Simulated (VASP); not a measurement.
# Settings for InAs: elastic tensor

InAs, F-43m (no. 216), 2 atoms in the cell. PBEsol, elastic tensor by finite differences; PAW potentials In_d, As (PBE set). VASP 6.6.1.

Wanted: bulk modulus within 1.5 %; shear modulus within 3 %; lowest eigenvalue of the elastic tensor within 5 %.

Geometry: relaxed with this functional.

POSCAR:
```
InAs
1.0
    0.0000000000      3.0456918017      3.0456918017
    3.0456918017      0.0000000000      3.0456918017
    3.0456918017      3.0456918017      0.0000000000
In As
1 1
Direct
    0.0000000000      0.0000000000      0.0000000000
    0.7500000000      0.7500000000      0.7500000000
```

The series start from Plane-wave cutoff (eV): 360; k mesh: 8x8x8; SCF threshold (eV): 1e-7; Precision mode: Accurate; Displacements: NFREE 2, POTIM 0.015. Each series keeps the choices made before it, and each single choice may use up half of a tolerance.

## Plane-wave cutoff (eV)

| Plane-wave cutoff (eV) | Bulk modulus (GPa) | Shear modulus (GPa) | Lowest eigenvalue of the elastic tensor (GPa) | Time (s) |
|---|---|---|---|---|
| 240 | 64.06 | 29.63 | 36.85 | 117 |
| 290 | 54.39 | 23.41 | 30.73 | 118 |
| 360 | 57 | 25.11 | 32.82 | 253 |
| 430 | 56.1 | 24.47 | 32.18 | 317 |
| 530 (reference) | 55.86 | 24.32 | 31.97 | 280 |

Chosen: 430, the loosest value from which every tighter one stays within half of the tolerance.

## k mesh

| k mesh | Bulk modulus (GPa) | Shear modulus (GPa) | Lowest eigenvalue of the elastic tensor (GPa) | Time (s) |
|---|---|---|---|---|
| 6x6x6 | 56.27 | 20.77 | 26.23 | 178 |
| 8x8x8 | 56.1 | 24.47 | 32.18 | 317 |
| 10x10x10 (reference) | 56.01 | 25.66 | 33.61 | 560 |

Chosen: 10x10x10; the next looser run is off by more than half of the tolerance, so convergence isn't shown beyond this value.

## SCF threshold (eV)

| SCF threshold (eV) | Bulk modulus (GPa) | Shear modulus (GPa) | Lowest eigenvalue of the elastic tensor (GPa) | Time (s) |
|---|---|---|---|---|
| 0.001 | 55.49 | 16.45 | 9.02 | 281 |
| 0.0001 | 56.45 | 26.97 | 32.29 | 421 |
| 1e-5 | 55.3 | 25.23 | 32.69 | 439 |
| 1e-7 (reference) | 56.01 | 25.66 | 33.61 | 560 |

Chosen: 1e-7; the next looser run is off by more than half of the tolerance, so convergence isn't shown beyond this value.

## Precision mode

| Precision mode | Bulk modulus (GPa) | Shear modulus (GPa) | Lowest eigenvalue of the elastic tensor (GPa) | Time (s) |
|---|---|---|---|---|
| Accurate | 56.01 | 25.66 | 33.61 | 560 |
| Normal | 55.85 | 25.53 | 33.55 | 248 |
| Single | 56.2 | 25.72 | 33.12 | 561 |

Chosen: Normal, the fastest of those that stay within half of the tolerance.

## Displacements

| Displacements | Bulk modulus (GPa) | Shear modulus (GPa) | Lowest eigenvalue of the elastic tensor (GPa) | Time (s) |
|---|---|---|---|---|
| NFREE 2, POTIM 0.015 | 55.85 | 25.53 | 33.55 | 248 |
| NFREE 4 | 55.8 | 25.41 | 33.39 | 486 |
| NFREE 1 | 54.52 | 26.13 | 33.89 | 132 |
| POTIM 0.005 | crashed | crashed | crashed | 63 |
| POTIM 0.03 | 55.76 | 26.02 | 34 | 279 |

Chosen: NFREE 2, POTIM 0.015; no other choice that stays within half of the tolerance saves 30 % of the time.

VASP's message at the runs that stop: IBZKPT: not all point group operations associated with the symmetry operators of the crystalline lattice are members of the point group of the reciprocal lattice.

## All choices together

| Input | Bulk modulus (GPa) | Shear modulus (GPa) | Lowest eigenvalue of the elastic tensor (GPa) | Time (s) |
|---|---|---|---|---|
| program defaults, k mesh 4x4x4 (naive) | 64.64 | 25.01 | 29.3 | 11 |
| chosen settings | 55.85 | 25.53 | 33.55 | 248 |
| reference settings throughout | 55.78 | 25.52 | 33.43 | 564 |

The chosen settings stay within the tolerance of the reference run, but the reference itself isn't shown to be converged in: k mesh, SCF threshold (eV).

## The input

INCAR:
```
PREC = Normal
ENCUT = 430
EDIFF = 1E-7
ISMEAR = 0
SIGMA = 0.02
LREAL = F
LASPH = T
ALGO = Normal
NELM = 120
LWAVE = F
LCHARG = F
GGA = PS
IBRION = 6
NFREE = 2
POTIM = 0.015
NSW = 1
ISIF = 3
KPAR = 2
```

KPOINTS:
```
Automatic mesh
0
Gamma
  10 10 10
  0 0 0
```

Commands:
```
cat potpaw_PBE.64/In_d/POTCAR potpaw_PBE.64/As/POTCAR > POTCAR
mpirun -np 2 vasp_std > vasp.out
```

Limits: this mesh shows next to no band gap under this functional, though the smearing is one for insulators; the cell was relaxed beforehand at a higher cutoff and on a dense mesh; whether these settings would do for relaxing it wasn't tried.

The chosen input took VASP 6.6.1 248 s on 2 cores (Intel Xeon Platinum 8259CL @ 2.50GHz (Skylake/Cascade Lake)), a shared host.

## An input that fails: stress derivatives not asked (ISIF 2)

It runs to its end, but its output holds no elastic tensor.

Changes against the starting input:
```
- ISIF = 3
+ ISIF = 2
```
